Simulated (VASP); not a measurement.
# LiCuOF (P4/mmm) in VASP: settings compared

Aim: see how the results for LiCuOF move with the level of theory and the settings. Levels: PBEsol, BLYP, r2SCAN. Tasks: single point.

Program: VASP 6.6.1. These are calculated values, not measurements. Logs are shortened: lines on timing, memory, paths and dates and some standing lists are left out, and cuts for length are marked.

**1. The cell of the first run**

Symmetry: P4/mmm, No. 123, tetragonal system. The conventional cell has a = 2.794 Å, b = 2.794 Å, c = 4.988 Å, α = 90.00°, β = 90.00°, γ = 90.00°. Li (site symmetry 4/mmm) has 4 F at 1.98 Å and 2 O at 2.49 Å within 2.6 Å. Within 2.6 Å of Cu (site symmetry 4/mmm) lie 4 O at 1.98 Å and 2 F at 2.49 Å. Within 2.6 Å of O (site symmetry 4/mmm) lie 4 Cu at 1.98 Å and 2 Li at 2.49 Å. Within 2.6 Å of F (site symmetry 4/mmm) lie 4 Li at 1.98 Å and 2 Cu at 2.49 Å.

**2. Single point, PBEsol**

Input file INCAR:

```
ALGO = Normal ; EDIFF = 1E-6
ENCUT = 880 ; GGA = PS
GGA_COMPAT = F ; ISIF = 2
ISMEAR = -1 ; LASPH = T
LCHARG = F ; LREAL = F
LWAVE = F ; NBANDS = 26
NELM = 120 ; PREC = Accurate
SIGMA = 0.1
```

Input file KPOINTS:

```
k-points
0
Gamma
  8 8 4
```

Input file POSCAR:

```
LiCuOF
1.0
    2.7944980000      0.0000000000      0.0000000000
    0.0000000000      2.7944980000      0.0000000000
    0.0000000000      0.0000000000      4.9883930000
Li Cu O F
1 1 1 1
Direct
    0.5000000000      0.5000000000      0.5000000000
    0.0000000000      0.0000000000      0.0000000000
    0.5000000000      0.5000000000      0.0000000000
    0.0000000000      0.0000000000      0.5000000000
```

Potentials or basis: VASP PAW PBE potentials, release 64 (Li_sv, Cu_sv_GW, O, F).

Launch:

```
$ cat potpaw_PBE.64/Li_sv/POTCAR potpaw_PBE.64/Cu_sv_GW/POTCAR potpaw_PBE.64/O/POTCAR potpaw_PBE.64/F/POTCAR > POTCAR
$ mpirun -np 1 vasp_std > vasp.out
```

OUTCAR:

```text
EDIFF = 1E-6
   ENCUT = 880
   GGA = PS
   ISIF = 2
   ISMEAR = -1
   LASPH = T
   LREAL = F
   NELM = 120
   PREC = Accurate

 ion  position               nearest neighbor table
   1  0.500  0.500  0.500-   4 1.98   4 1.98   4 1.98   4 1.98
   2  0.000  0.000  0.000-   3 1.98   3 1.98   3 1.98   3 1.98
   3  0.500  0.500  0.000-   2 1.98   2 1.98   2 1.98   2 1.98
   4  0.000  0.000  0.500-   1 1.98   1 1.98   1 1.98   1 1.98

  LATTYP: Found a simple tetragonal cell.
 ALAT       =     2.7944980000
 C/A-ratio  =     1.7850766041

  Lattice vectors:

 A1 = (   2.7944980000,   0.0000000000,   0.0000000000)
 A2 = (   0.0000000000,   2.7944980000,   0.0000000000)
 A3 = (   0.0000000000,   0.0000000000,   4.9883930000)

Analysis of symmetry for initial positions (statically):
=====================================================================
 Subroutine PRICEL returns:
 Original cell was already a primitive cell.

 Routine SETGRP: Setting up the symmetry group for a
 simple tetragonal supercell.

 Subroutine GETGRP returns: Found 16 space group operations
 (whereof 16 operations were pure point group operations)
 out of a pool of 16 trial point group operations.

The static configuration has the point symmetry D_4h.

Analysis of symmetry for dynamics (positions and initial velocities):
=====================================================================
 Subroutine PRICEL returns:
 Original cell was already a primitive cell.

 Routine SETGRP: Setting up the symmetry group for a
 simple tetragonal supercell.

 Subroutine GETGRP returns: Found 16 space group operations
 (whereof 16 operations were pure point group operations)
 out of a pool of 16 trial point group operations.

The dynamic configuration has the point symmetry D_4h.

 Subroutine INISYM returns: Found 16 space group operations
 (whereof 16 operations are pure point group operations),
 and found     1 'primitive' translations

----------------------------------------------------------------------------------------

                                     Primitive cell

  volume of cell :      38.9555

  direct lattice vectors                    reciprocal lattice vectors
     2.794498000  0.000000000  0.000000000     0.357846025  0.000000000  0.000000000
     0.000000000  2.794498000  0.000000000     0.000000000  0.357846025  0.000000000
     0.000000000  0.000000000  4.988393000     0.000000000  0.000000000  0.200465360

  length of vectors
     2.794498000  2.794498000  4.988393000     0.357846025  0.357846025  0.200465360

  position of ions in fractional coordinates (direct lattice)
     0.500000000  0.500000000  0.500000000
     0.000000000  0.000000000  0.000000000
     0.500000000  0.500000000  0.000000000
     0.000000000  0.000000000  0.500000000

  ion indices of the primitive-cell ions
   primitive index   ion index
                 1           1
                 2           2
                 3           3
                 4           4

----------------------------------------------------------------------------------------

 KPOINTS: k-points

Automatic generation of k-mesh.
 Grid dimensions read from file:
 generate k-points for:    8    8    4

 Generating k-lattice:

  Cartesian coordinates                     Fractional coordinates (reciprocal lattice)
     0.044730753  0.000000000  0.000000000     0.125000000  0.000000000  0.000000000
     0.000000000  0.044730753  0.000000000     0.000000000  0.125000000  0.000000000
     0.000000000  0.000000000  0.050116340     0.000000000  0.000000000  0.250000000

  Length of vectors
     0.044730753  0.044730753  0.050116340

  Shift w.r.t. Gamma in fractional coordinates (k-lattice)
     0.000000000  0.000000000  0.000000000

 Subroutine IBZKPT returns following result:
 ===========================================

 Found     45 irreducible k-points:

 Following reciprocal coordinates:
            Coordinates               Weight
  0.000000  0.000000  0.000000      1.000000
  0.125000  0.000000  0.000000      4.000000
  0.250000  0.000000  0.000000      4.000000
  0.375000  0.000000  0.000000      4.000000
  0.500000  0.000000  0.000000      2.000000
  0.125000  0.125000  0.000000      4.000000
[... 16 lines left out ...]
  0.375000  0.125000  0.250000     16.000000
  0.500000  0.125000  0.250000      8.000000
 [... further k-points ...]
   k-points           NKPTS =     45   k-points in BZ     NKDIM =     45   number of bands    NBANDS=     26
   number of dos      NEDOS =    301   number of ions     NIONS =      4
   total plane-waves  NPLWV =  37632
   dimension x,y,z NGX =    28 NGY =   28 NGZ =   48
   dimension x,y,z NGXF=    56 NGYF=   56 NGZF=   96
   ions per type =               1   1   1   1
   NGX,Y,Z   is equivalent  to a cutoff of  16.66, 16.66, 16.00 a.u.
   NGXF,Y,Z  is equivalent  to a cutoff of  33.31, 33.31, 31.99 a.u.
 SYSTEM =  unknown system
   PREC   = accura    normal or accurate (medium, high low for compatibility)
   ISTART =      0    job   : 0-new  1-cont  2-samecut
   ICHARG =      2    charge: 1-file 2-atom 10-const
   ISPIN  =      1    spin polarized calculation?
   LNONCOLLINEAR =      F non collinear calculations
   LSORBIT =      F    spin-orbit coupling
   LASPH  =      T    aspherical Exc in radial PAW
   ENCUT  =  880.0 eV  64.68 Ry    8.04 a.u.   6.76  6.76 12.07*2*pi/ulx,y,z
   NELM   =    120;   NELMIN=  2; NELMDL= -5     # of ELM steps
   EDIFF  = 0.1E-05   stopping-criterion for ELM
   LREAL  =      F    real-space projection
   EDIFFG = 0.1E-04   stopping-criterion for IOM
   NSW    =      0    number of steps for IOM
   IBRION =     -1    ionic relax: 0-MD 1-quasi-New 2-CG
   NFREE  =      0    steps in history (QN), initial steepest desc. (CG)
   ISIF   =      2    stress and relaxation
   ISYM   =      2    0-nonsym 1-usesym 2-fastsym
   POTIM  = 0.5000    time-step for ionic-motion
   TEBEG  =    0.0;   TEEND  =   0.0 temperature during run
   PSTRESS=    0.0 pullay stress
   NELECT =      35.0000    total number of electrons
   NUPDOWN=      -1.0000    fix difference up-down
   EMIN   =  10.00;   EMAX   =-10.00  energy-range for DOS
   EFERMI =   0.00;   METHOD = LEGACY
   ISMEAR =    -1;   SIGMA  =   0.10  broadening in eV -4-tet -1-fermi 0-gaus
   EFERMI_NEDOS =   21; number of points for ismear=-14 and -15
   IALGO  =     38    algorithm
   IMIX   =      4    mixing-type and parameters
     AMIX     =   0.40;   BMIX     =  1.00
     AMIX_MAG =   1.60;   BMIX_MAG =  1.00
  volume/ion in A,a.u.               =       9.74        65.72
  Fermi-wavevector in a.u.,A,eV,Ry     =   1.579701  2.985201 33.952709  2.495454
  Thomas-Fermi vector in A             =   2.680040
   LORBIT       =      0    0 simple, 1 ext, 2 COOP (PROOUT), +10 PAW based schemes
   GGA     = PS    functional components
   LHFCALC =     F    Hartree Fock is set to
   AEXX    =    0.0000 exact exchange contribution
   IVDW    =     0    specifies the selected vdW correction
   LEPSILON=     F    determine dielectric tensor
   LRPA    =     F    only Hartree local field effects (RPA)
 non-spin polarized calculation
  energy-cutoff  :      880.00
  volume of cell :       38.96
 maximum number of plane-waves:      2329
 NGX is ok and might be reduce to    28
   NGX = 13   NGY = 13   NGZ = 25

 number of electron      34.9999995 magnetization

 Free energy of the ion-electron system (eV)
  ---------------------------------------------------
  ext. energy  EPLUGINS =         0.00000000
  ---------------------------------------------------
  free energy    TOTEN  =       -20.17908887 eV

  energy without entropy =      -20.12423275  energy(sigma->0) =      -20.15166081

 E-fermi :   3.0850     XC(G=0): -11.1069

 val. band max:        3.0723907288   @ k =   0.2500   0.2500   0.5000
 cond. band min:       3.0960822419   @ k =   0.3750   0.2500   0.5000
 fundamental gap:      0.0236915131
 Fermi energy:         3.0850160931

 k-point     1 :       0.0000    0.0000    0.0000
  band No.  band energies     occupation
      1    -108.5571      2.00000
      2     -66.2922      2.00000
      3     -66.2922      2.00000
      4     -65.6641      2.00000
      5     -40.2153      2.00000
      6     -19.3569      2.00000
[... 18 lines left out ...]
     25      20.9251      0.00000
     26      21.7926      0.00000

 k-point     2 :       0.1250    0.0000    0.0000
  band No.  band energies     occupation
      1    -108.5569      2.00000
      2     -66.2952      2.00000
      3     -66.2918      2.00000
      4     -65.6639      2.00000
      5     -40.2113      2.00000
      6     -19.3353      2.00000
[... 18 lines left out ...]
     25      20.7178      0.00000
     26      21.9800      0.00000

 k-point     3 :       0.2500    0.0000    0.0000
  band No.  band energies     occupation
      1    -108.5564      2.00000
      2     -66.3026      2.00000
      3     -66.2911      2.00000
      4     -65.6633      2.00000
      5     -40.2016      2.00000
      6     -19.2826      2.00000
[... 18 lines left out ...]
     25      20.2298      0.00000
     26      22.7134      0.00000

 k-point     4 :       0.3750    0.0000    0.0000
  band No.  band energies     occupation
      1    -108.5559      2.00000
      2     -66.3101      2.00000
      3     -66.2903      2.00000
      4     -65.6627      2.00000
      5     -40.1919      2.00000
      6     -19.2292      2.00000
[... 18 lines left out ...]
     25      19.7915      0.00000
     26      21.0255      0.00000

 k-point     5 :       0.5000    0.0000    0.0000
  band No.  band energies     occupation
      1    -108.5558      2.00000
      2     -66.3131      2.00000
      3     -66.2900      2.00000
      4     -65.6625      2.00000
      5     -40.1879      2.00000
      6     -19.2069      2.00000
[... 18 lines left out ...]
     25      19.6772      0.00000
     26      20.3476      0.00000

 k-point     6 :       0.1250    0.1250    0.0000
  band No.  band energies     occupation
      1    -108.5567      2.00000
      2     -66.2949      2.00000
      3     -66.2948      2.00000
      4     -65.6636      2.00000
      5     -40.2074      2.00000
      6     -19.3110      2.00000
[... 427 lines left out ...]
 k-point    21 :       0.1250    0.1250    0.2500
  band No.  band energies     occupation
      1    -108.5567      2.00000
      2     -66.2950      2.00000
      3     -66.2948      2.00000
      4     -65.6637      2.00000
      5     -40.2074      2.00000
      6     -19.3044      2.00000
[... 18 lines left out ...]
     25      19.6228      0.00000
     26      21.5706      0.00000

 k-point    22 :       0.2500    0.1250    0.2500
  band No.  band energies     occupation
      1    -108.5562      2.00000
      2     -66.3023      2.00000
      3     -66.2941      2.00000
      4     -65.6631      2.00000
      5     -40.1980      2.00000
      6     -19.2468      2.00000
[... 18 lines left out ...]
     25      19.0158      0.00000
     26      20.1008      0.00000

 k-point    23 :       0.3750    0.1250    0.2500
  band No.  band energies     occupation
      1    -108.5558      2.00000
      2     -66.3097      2.00000
      3     -66.2933      2.00000
      4     -65.6625      2.00000
      5     -40.1887      2.00000
      6     -19.1882      2.00000
[... 18 lines left out ...]
     25      18.9597      0.00000
     26      19.4919      0.00000

 k-point    24 :       0.5000    0.1250    0.2500
  band No.  band energies     occupation
      1    -108.5556      2.00000
      2     -66.3128      2.00000
      3     -66.2930      2.00000
      4     -65.6623      2.00000
      5     -40.1848      2.00000
      6     -19.1636      2.00000
[... 18 lines left out ...]
     25      19.0217      0.00000
     26      19.2340      0.00000

 [... further k-points ...]

------------------------ aborting loop because EDIFF is reached ----------------------------------------

  FORCE on cell =-STRESS in cart. coord.  units (eV):
  Direction    XX          YY          ZZ          XY          YZ          ZX
  --------------------------------------------------------------------------------------
  -------------------------------------------------------------------------------------
  Total       -1.4671180     -1.4671180     -0.4835870      0.0000000      0.0000000      0.0000000
  in kB      -60.3402849    -60.3402849    -19.8891824      0.0000000      0.0000000      0.0000000
  external PRESSURE =     -46.8565841 kB  Pullay stress =       0.0000000 kB

 VOLUME and BASIS-vectors are now :
 -----------------------------------------------------------------------------
  energy-cutoff  :      880.00
  volume of cell :       38.96
      direct lattice vectors                 reciprocal lattice vectors
     2.794498000  0.000000000  0.000000000     0.357846025  0.000000000  0.000000000
     0.000000000  2.794498000  0.000000000     0.000000000  0.357846025  0.000000000
     0.000000000  0.000000000  4.988393000     0.000000000  0.000000000  0.200465360

 POSITION                                       TOTAL-FORCE (eV/Angst)
 -----------------------------------------------------------------------------------
      1.39725      1.39725      2.49420         0.000000      0.000000      0.000000
      0.00000      0.00000      0.00000         0.000000      0.000000      0.000000
      1.39725      1.39725      0.00000         0.000000      0.000000      0.000000
      0.00000      0.00000      2.49420         0.000000      0.000000      0.000000
 -----------------------------------------------------------------------------------
    total drift:                                0.000000      0.000000     -0.000000

  FREE ENERGIE OF THE ION-ELECTRON SYSTEM (eV)
  ---------------------------------------------------
  free  energy   TOTEN  =       -20.1790888659 eV

  energy  without entropy=      -20.1242327459  energy(sigma->0) =      -20.15166081
```

Run time: 80 s. Hardware: 1 thread of AMD EPYC 7R13 (Zen 3), shared host; peak memory 0.25 GiB.

What came out:

| Item | Value |
| --- | --- |
| Free energy | -20.1791 eV |
| Pressure | -4.7 GPa |
| Band gap on the k mesh | zero (an odd number of electrons rules out a gap without spin polarisation) |

Levels at points of the mesh, in eV from the Fermi level:
| k point | band 16 | band 17 | band 18 | band 19 | band 20 | band 21 |
| --- | --- | --- | --- | --- | --- | --- |
| (0.00, 0.00, 0.00) | -1.69 | -1.60 | -1.60 | 2.78 | 8.43 | 9.70 |
| (0.50, 0.00, 0.00) | -1.08 | -0.18 | 1.77 | 7.81 | 8.14 | 8.28 |
| (0.50, 0.50, 0.00) | -1.47 | -1.45 | -1.21 | 6.24 | 11.60 | 11.60 |
| (0.00, 0.00, 0.50) | -1.55 | -1.55 | -1.01 | 4.11 | 6.44 | 11.11 |
| (0.50, 0.00, 0.50) | -0.37 | -0.15 | 1.77 | 5.79 | 6.74 | 9.68 |
| (0.50, 0.50, 0.50) | -1.45 | -1.21 | -1.02 | 7.07 | 11.49 | 11.56 |

Caveat: the cell stands under tension; the PAW data sets were made with another functional, which shifts forces and pressure a little; an odd number of electrons without spin polarisation forces a metal; a magnetic or distorted state may lie lower; semilocal functionals often make such compounds metallic where correlation or magnetic order opens a gap, which also shifts bond lengths.

(Part 1 of 2 ends here.)

The gap in the log of VASP goes by the Fermi energy; the results here count the filled bands.